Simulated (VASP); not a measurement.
# MnS: structure and properties in VASP, part 2 of 5

Wanted: the relaxed cell of MnS and its properties. The start cell is built, not measured: it takes the structure of a Materials Project entry for MnSe (space group 225 there), with some of its atoms replaced by other elements, volume scaled by an estimate.

VASP 6.6.1, plane waves and PAW; the level of theory is named at each step.

Still holding for the runs below: The cell holds one magnetic atom, so no antiferromagnetic order fits into it. Experiment finds antiferromagnetic order in this phase (below 150 K, arxiv:1108.4537), so this ferromagnetic run describes another state. The valence top and the conduction bottom belong to opposite spins.

So far, gap on the k-mesh (eV): step 2 (relaxing cell and atoms (r2SCAN + U)) 0.946. The relaxed cell has a = 5.250 Å (conventional setting).

### Step 3. Second relaxation

Level of this step: r2SCAN, DFT+U (Mn d 2 eV), spin-polarised from a ferromagnetic start (one magnetic atom a cell); plane waves and PAW (Mn_pv, S) (VASP).

The basis stayed that of the start cell while the cell moved. A rerun from the cell reached resets it; the error of the finite cutoff stays.

The input, INCAR:

```
SYSTEM = MnS
PREC = Accurate
ENCUT = 400
EDIFF = 1E-06
NELM = 100
ISMEAR = 0
SIGMA = 0.05
LREAL = .FALSE.
ALGO = Normal
METAGGA = R2SCAN
LASPH = .TRUE.
ISPIN = 2
MAGMOM = 4 0
LDAU = .TRUE.
LDAUTYPE = 2
LDAUL = 2 -1
LDAUU = 2 0
LDAUJ = 0 0
LDAUPRINT = 1
LMAXMIX = 4
LORBIT = 11
LWAVE = .FALSE.
LCHARG = .FALSE.
IBRION = 2
NSW = 60
ISIF = 3
EDIFFG = -0.01
```

The input, POSCAR:

```
MnS
1.0
    0.0000000000      2.6248614302      2.6248614302
    2.6248614302      0.0000000000      2.6248614302
    2.6248614302      2.6248614302      0.0000000000
Mn S
1 1
Direct
    0.0000000000      0.0000000000      0.0000000000
    0.5000000000      0.5000000000      0.5000000000
```

The input, KPOINTS:

```
Automatic mesh
0
Gamma
7 7 7
0 0 0
```

Potentials, in the order of the species: Mn_pv and S (PBE family, release 64).

Command:

```bash
$ mpirun -np 1 vasp_std
```

The log of the run:

```text
[banner, memory and clock lines left out]
running    1 mpi-ranks, on    1 nodes
 distrk:  each k-point on    1 cores,    1 groups
 distr:  one band on    1 cores,    1 groups

 POSCAR found type information on POSCAR MnS
 POSCAR found :  2 types and       2 ions
 [... a notice as in an earlier step ...]

 LDA part: xc-table for (None), standard interpolation
 POSCAR, INCAR and KPOINTS ok, starting setup
 FFT: planning ... GRIDC
 FFT: planning ... GRID_SOFT
 FFT: planning ... GRID
 WAVECAR not read
 entering main loop
       N       E                     dE             d eps       ncg     rms          rms(c)
DAV:   1     0.110281545071E+03    0.11028E+03   -0.96052E+03  1288   0.110E+03
DAV:   2    -0.222239352046E+02   -0.13251E+03   -0.12611E+03  1347   0.310E+02
DAV:   3    -0.276038242536E+02   -0.53799E+01   -0.53594E+01  1424   0.710E+01
DAV:   4    -0.276709711443E+02   -0.67147E-01   -0.67133E-01  1515   0.815E+00
DAV:   5    -0.276723632665E+02   -0.13921E-02   -0.13921E-02  1455   0.117E+00    0.116E+01
DAV:   6    -0.240783049373E+02    0.35941E+01   -0.13187E+01  1235   0.454E+01    0.142E+01
DAV:   7    -0.243656790360E+02   -0.28737E+00   -0.10515E+00  1207   0.976E+00    0.826E+00
DAV:   8    -0.243717362477E+02   -0.60572E-02   -0.12847E-01  1404   0.497E+00    0.468E+00
DAV:   9    -0.243833344025E+02   -0.11598E-01   -0.61991E-02  1271   0.342E+00    0.719E-01
DAV:  10    -0.243856202880E+02   -0.22859E-02   -0.18567E-02  1355   0.191E+00    0.284E-01
DAV:  11    -0.243860472735E+02   -0.42699E-03   -0.11868E-03  1313   0.358E-01    0.142E-01
DAV:  12    -0.243860655535E+02   -0.18280E-04   -0.10250E-04  1465   0.112E-01    0.713E-02
DAV:  13    -0.243860818678E+02   -0.16314E-04   -0.55689E-05  1384   0.819E-02    0.486E-02
DAV:  14    -0.243860873385E+02   -0.54707E-05   -0.11118E-05  1437   0.434E-02    0.167E-02
DAV:  15    -0.243860895308E+02   -0.21923E-05   -0.45574E-06  1305   0.236E-02    0.530E-03
DAV:  16    -0.243860894506E+02    0.80174E-07   -0.20729E-07   670   0.470E-03
   1 F= -.24386089E+02 E0= -.24386089E+02  d E =-.243861E+02  mag=     5.0000
 curvature:   0.00 expect dE= 0.000E+00 dE for cont linesearch  0.000E+00
 trial: gam= 0.00000 g(F)=  0.759E-60 g(S)=  0.181E-04 ort = 0.000E+00 (trialstep = 0.100E+01)
 search vector abs. value=  0.181E-04
 reached required accuracy - stopping structural energy minimisation
```

Wall time 97 s (1 MPI rank of AMD EPYC 7R43, shared host); peak memory 0.13 GiB.

Parts of OUTCAR (step 3):

```text
  LATTYP: Found a face centered cubic cell.
 ALAT       =     5.2497228604

The static configuration has the point symmetry O_h .

 Found     20 irreducible k-points:

   dimension x,y,z NGX =    24 NGY =   24 NGZ =   24
   dimension x,y,z NGXF=    48 NGYF=   48 NGZF=   48

   ENCUT  =  400.0 eV  29.40 Ry    5.42 a.u.   6.05  6.05  6.05*2*pi/ulx,y,z

   NELECT =      19.0000    total number of electrons

atom =   1  type =  1  l = 2

 onsite density matrix

spin component  1

  0.9333 -0.0000 -0.0000  0.0000  0.0000
 -0.0000  0.9333  0.0000 -0.0000 -0.0000
 -0.0000  0.0000  0.9539  0.0000  0.0000
  0.0000 -0.0000  0.0000  0.9333 -0.0000
  0.0000 -0.0000  0.0000 -0.0000  0.9539

spin component  2

  0.0139  0.0000  0.0000  0.0000  0.0000
  0.0000  0.0139  0.0000 -0.0000  0.0000
  0.0000  0.0000  0.0745  0.0000  0.0000
  0.0000 -0.0000  0.0000  0.0139  0.0000
  0.0000  0.0000  0.0000  0.0000  0.0745

 occupancies and eigenvectors

  o =  0.0139  v =  0.0000  0.0000  0.0000  0.0000  0.0000 -0.0012  0.9674  0.0000 -0.2533  0.0000      0.0000  0.0000  0.0000  0.0000  0.0000  0.0000  0.0000  0.0000  0.0000  0.0000
  o =  0.0139  v =  0.0000  0.0000  0.0000  0.0000  0.0000  0.0088 -0.2533  0.0000 -0.9674  0.0000      0.0000  0.0000  0.0000  0.0000  0.0000  0.0000  0.0000  0.0000  0.0000  0.0000
  o =  0.0139  v =  0.0000  0.0000  0.0000  0.0000  0.0000  1.0000  0.0034 -0.0000  0.0082 -0.0000      0.0000  0.0000  0.0000  0.0000  0.0000  0.0000  0.0000  0.0000  0.0000  0.0000
  o =  0.0745  v =  0.0000  0.0000  0.0000  0.0000  0.0000 -0.0000  0.0000 -1.0000 -0.0000  0.0066      0.0000  0.0000  0.0000  0.0000  0.0000  0.0000  0.0000  0.0000  0.0000  0.0000
  o =  0.0745  v =  0.0000  0.0000  0.0000  0.0000  0.0000  0.0000 -0.0000  0.0066  0.0000  1.0000      0.0000  0.0000  0.0000  0.0000  0.0000  0.0000  0.0000  0.0000  0.0000  0.0000
  o =  0.9333  v =  1.0000  0.0000  0.0000  0.0000  0.0000  0.0000  0.0000  0.0000  0.0000  0.0000      0.0000  0.0000  0.0000  0.0000  0.0000  0.0000  0.0000  0.0000  0.0000  0.0000
  o =  0.9333  v =  0.0000 -0.0319 -0.0000 -0.9995 -0.0000  0.0000  0.0000  0.0000  0.0000  0.0000      0.0000  0.0000  0.0000  0.0000  0.0000  0.0000  0.0000  0.0000  0.0000  0.0000
  o =  0.9333  v =  0.0000  0.9995 -0.0000 -0.0319  0.0000  0.0000  0.0000  0.0000  0.0000  0.0000      0.0000  0.0000  0.0000  0.0000  0.0000  0.0000  0.0000  0.0000  0.0000  0.0000
  o =  0.9539  v =  0.0000 -0.0000 -0.0117 -0.0000  0.9999  0.0000  0.0000  0.0000  0.0000  0.0000      0.0000  0.0000  0.0000  0.0000  0.0000  0.0000  0.0000  0.0000  0.0000  0.0000
  o =  0.9539  v =  0.0000  0.0000  0.9999 -0.0000  0.0117  0.0000  0.0000  0.0000  0.0000  0.0000      0.0000  0.0000  0.0000  0.0000  0.0000  0.0000  0.0000  0.0000  0.0000  0.0000

 E-fermi :   6.2522

 spin component 1
 k-point     1 :       0.0000    0.0000    0.0000
  band No.  band energies     occupation
    ...
      8       1.5349      1.00000
      9       1.5349      1.00000
     10       4.4518      1.00000
     11       4.4518      1.00000
     12       4.4518      1.00000
     13       8.3552      0.00000
     14      15.0440      0.00000
     15      15.0440      0.00000

 k-point     2 :       0.1429    0.0000    0.0000
  band No.  band energies     occupation
    ...
      8       1.5960      1.00000
      9       1.5960      1.00000
     10       3.4472      1.00000
     11       4.7946      1.00000
     12       4.7946      1.00000
     13       9.4682      0.00000
     14      13.8472      0.00000
     15      14.8564      0.00000

 k-point     3 :       0.2857    0.0000    0.0000
  band No.  band energies     occupation
    ...
      8       1.7576      1.00000
      9       1.7576      1.00000
     10       2.5986      1.00000
     11       5.4595      1.00000
     12       5.4595      1.00000
     13      10.1554      0.00000
     14      13.3357      0.00000
     15      13.3358      0.00000

 k-point     4 :       0.4286    0.0000    0.0000
  band No.  band energies     occupation
    ...
      8       1.8929      1.00000
      9       1.8929      1.00000
     10       2.4864      1.00000
     11       5.9653      1.00000
     12       5.9653      1.00000
     13       9.6324      0.00000
     14      12.2033      0.00000
     15      12.2034      0.00000

  Total        0.0158043      0.0158043      0.0158043     -0.0000000     -0.0000000     -0.0000000
  in kB        0.7000631      0.7000631      0.7000631     -0.0000000     -0.0000000     -0.0000000
  external PRESSURE =       0.7000631 kB  Pullay stress =       0.0000000 kB

  energy-cutoff  :      400.00
  volume of cell :       36.17
      direct lattice vectors                 reciprocal lattice vectors
     0.000000000  2.624861430  2.624861430    -0.190486246  0.190486246  0.190486246
     2.624861430  0.000000000  2.624861430     0.190486246 -0.190486246  0.190486246
     2.624861430  2.624861430  0.000000000     0.190486246  0.190486246 -0.190486246

 POSITION                                       TOTAL-FORCE (eV/Angst)
 -----------------------------------------------------------------------------------
      0.00000      0.00000      0.00000        -0.000000     -0.000000     -0.000000
      2.62486      2.62486      2.62486         0.000000      0.000000      0.000000
 -----------------------------------------------------------------------------------
    total drift:                                0.000000     -0.000000     -0.000000

  FREE ENERGIE OF THE ION-ELECTRON SYSTEM (eV)
  ---------------------------------------------------
  free  energy   TOTEN  =       -24.3860894506 eV

  energy  without entropy=      -24.3860894506  energy(sigma->0) =      -24.38608945

 total charge
# of ion       s       p       d       tot
------------------------------------------
    1        0.215   6.156   4.882  11.252
    2        1.308   2.487   0.000   3.796
--------------------------------------------------
tot          1.523   8.643   4.882  15.048

 magnetization (x)
# of ion       s       p       d       tot
------------------------------------------
    1        0.049   0.035   4.508   4.593
    2        0.025   0.074   0.000   0.099
--------------------------------------------------
tot          0.073   0.109   4.508   4.691

[... 4 parts as in an earlier step ...]

[... 10 further parts left out ...]
```

CONTCAR:

```
MnS
   1.00000000000000
     0.0000000000000000    2.6248614302000002    2.6248614302000002
     2.6248614302000002    0.0000000000000000    2.6248614302000002
     2.6248614302000002    2.6248614302000002    0.0000000000000000
  Mn              S
     1     1
Direct
     0.0000000000000000    0.0000000000000000    0.0000000000000000
     0.5000000000000000    0.5000000000000000    0.5000000000000000
```

Little changed from the start: no atom moved by 0.005 Å and no cell edge by 0.1 %.

Numbers from this step:

```yaml
pressure: 0.07001 GPa
scf_cycles_over_all_ionic_steps: 16
gap_on_the_k_mesh: 0.9445 eV
```

It ends with forces that vanish by symmetry and a pressure of 0.07 GPa. The volume moved by under 0.01 %: the run met its threshold at the first step.

### Step 4. Single point with fields (r2SCAN + U)

The relaxed cell gets a fresh self-consistent run, on a basis set for its own volume, to fix the density and to check the remaining stress.

Edit INCAR of step 3 so:

```diff
@@ -22,6 +22,5 @@
 LWAVE = .FALSE.
-LCHARG = .FALSE.
-IBRION = 2
-NSW = 60
-ISIF = 3
-EDIFFG = -0.01
+LCHARG = .TRUE.
+ISIF = 2
+LELF = .TRUE.
+LVHAR = .TRUE.
```

POSCAR is that of step 3.

KPOINTS is that of step 3.

Command:

```bash
$ mpirun -np 1 vasp_std
```

The log of the run:

```text
[... set-up lines as in an earlier step ...]
 entering main loop
       N       E                     dE             d eps       ncg     rms          rms(c)
[... 16 cycles as in an earlier step ...]
   1 F= -.24386089E+02 E0= -.24386089E+02  d E =-.120703E-15  mag=     5.0000
```

Wall time 2 min (1 MPI rank); peak memory 0.12 GiB.

OUTCAR, selected parts (step 4):

```text
The static configuration has the point symmetry O_h .

 Found     20 irreducible k-points:

   NELECT =      19.0000    total number of electrons

atom =   1  type =  1  l = 2

 onsite density matrix

spin component  1

spin component  2

 occupancies and eigenvectors

 E-fermi :   6.2522

[... 30 parts as in an earlier step ...]
```

With spin, VASP writes an ELF for each channel.

This step gave:

| Quantity | Value |
| --- | --- |
| SCF cycles | 16 |

Valence electrons inside each PAW sphere by angular momentum. Sphere charges, by row:

```csv
atom,s (e),p (e),d (e),tot (e)
Mn1,0.215,6.156,4.882,11.25
S2,1.308,2.487,0,3.796
```

Spin density in the ac plane of the conventional cell at fractional y = 0.000, with atoms of Mn and S within 0.2 Å of it.

Values in e/Å³, 14 rows by 14 columns, each cell a mean:
```
4.8 1.9 0.3 0.0 0.0 0.0 0.0 0.0 0.0 0.0 0.0 0.1 0.9 3.7
1.2 0.5 0.1 0.0 0.0 0.0 0.0 0.0 0.0 0.0 0.0 0.1 0.3 0.9
0.1 0.1 0.0 0.0 0.0 0.0 0.0 0.0 0.0 0.0 0.0 0.0 0.1 0.1
0.0 0.0 0.0 0.0 0.0 0.0 0.0 0.0 0.0 0.0 0.0 0.0 0.0 0.0
0.0 0.0 0.0 0.0 0.0 0.1 0.3 0.4 0.2 0.1 0.0 0.0 0.0 0.0
0.0 0.0 0.0 0.0 0.1 0.5 1.9 2.5 1.0 0.2 0.0 0.0 0.0 0.0
0.0 0.0 0.0 0.0 0.1 1.2 4.8 6.2 2.5 0.4 0.0 0.0 0.0 0.0
0.0 0.0 0.0 0.0 0.1 0.9 3.7 4.8 1.9 0.3 0.0 0.0 0.0 0.0
0.0 0.0 0.0 0.0 0.1 0.3 0.9 1.2 0.5 0.1 0.0 0.0 0.0 0.0
0.0 0.0 0.0 0.0 0.0 0.1 0.1 0.1 0.1 0.0 0.0 0.0 0.0 0.0
0.0 0.0 0.0 0.0 0.0 0.0 0.0 0.0 0.0 0.0 0.0 0.0 0.0 0.0
0.4 0.2 0.1 0.0 0.0 0.0 0.0 0.0 0.0 0.0 0.0 0.0 0.1 0.3
2.5 1.0 0.2 0.0 0.0 0.0 0.0 0.0 0.0 0.0 0.0 0.1 0.5 1.9
6.2 2.5 0.4 0.0 0.0 0.0 0.0 0.0 0.0 0.0 0.0 0.1 1.2 4.8
```
Columns run along a (5.2 Å), rows up along c (5.2 Å), edges of the conventional cell, whose origin can differ from the input's. Atoms in or near the plane, at fractional coordinates: Mn at (0.00, 0.00), Mn at (0.50, 0.50), S at (0.50, 0.00), S at (0.00, 0.50).

ELF of up spins in the ac plane of the conventional cell at fractional y = 0.000, with atoms of Mn and S within 0.2 Å of it. It is the smooth field of the valence electrons, not physical close to the nuclei.

Ten even steps from '_' (0.04) to '@' (0.83), each cell a mean:
```
__::::::%%@@##**@@@@++..::..
::::..::##@@@@@@@@%%--..::::
........--##%%%%##++..__....
++==::....::::::::..__..--++
@@@@##::....::::......++%%@@
%%@@@@==..::::::::..::##@@@@
==%%@@++..::____::::::%%@@**
**@@@@++..::..__::::::%%@@##
@@@@%%--..::::::::..::##@@@@
%%##++..__............--##%%
::::..__..--++++==::....::::
::......++%%@@@@@@##::....::
::::..::##@@@@%%@@@@==..::::
__::::::%%@@**==%%@@++..::__
```
Columns run along a (5.2 Å), rows up along c (5.2 Å), edges of the conventional cell, whose origin can differ from the input's. Atoms in or near the plane, at fractional coordinates: Mn at (0.00, 0.00), Mn at (0.50, 0.50), S at (0.50, 0.00), S at (0.00, 0.50).

Valence density in the ac plane of the conventional cell at fractional y = 0.000, with atoms of Mn and S within 0.2 Å of it. It is the smooth field of the valence electrons, not physical close to the nuclei.

Values in e/Å³, 14 rows by 14 columns, each cell a mean:
```
12  5  1  0  1  1  1  1  1  1  0  0  2  9
 3  1  0  0  0  1  1  1  1  0  0  0  1  2
 0  0  0  0  0  0  1  1  0  0  0  0  0  0
 0  0  0  0  0  0  0  0  0  0  0  0  0  0
 1  1  0  0  0  0  1  1  0  0  0  0  0  1
 1  1  1  0  0  1  5  7  3  0  0  0  1  1
 0  1  1  0  0  3 12 15  7  1  0  1  1  1
 1  1  1  0  0  2  9 12  5  1  0  1  1  1
 1  1  0  0  0  1  2  3  1  0  0  0  1  1
 1  0  0  0  0  0  0  0  0  0  0  0  0  1
 0  0  0  0  0  0  0  0  0  0  0  0  0  0
 1  0  0  0  0  0  1  1  1  0  0  0  0  1
 7  3  0  0  0  1  1  1  1  1  0  0  1  5
15  7  1  0  1  1  1  0  1  1  0  0  3 12
```
Columns run along a (5.2 Å), rows up along c (5.2 Å), edges of the conventional cell, whose origin can differ from the input's. Atoms in or near the plane, at fractional coordinates: Mn at (0.00, 0.00), Mn at (0.50, 0.50), S at (0.50, 0.00), S at (0.00, 0.50).

In this run the pressure is 0.07 GPa, small enough to go on.

(Continued in part 3 of 5.)

[Lines on the potential files, build, host, timing and source positions are cut from VASP's logs without a mark.]

[Logs are printed without paths, hosts, clocks, repeated set-up lines and the standing remarks that a program may print on its own settings, such as how far it seeks lower states.]

[Hosts, paths, dates, database ids (printed as entryN), source tags and the programs' standing remarks are cut or masked in the printed files.]

[A measured line is paired with the nearest computed mode of its activity, which favours agreement.]

[In band tables of VASP the shares of atoms and orbitals are scaled to a sum of 1 inside the atoms' spheres.]
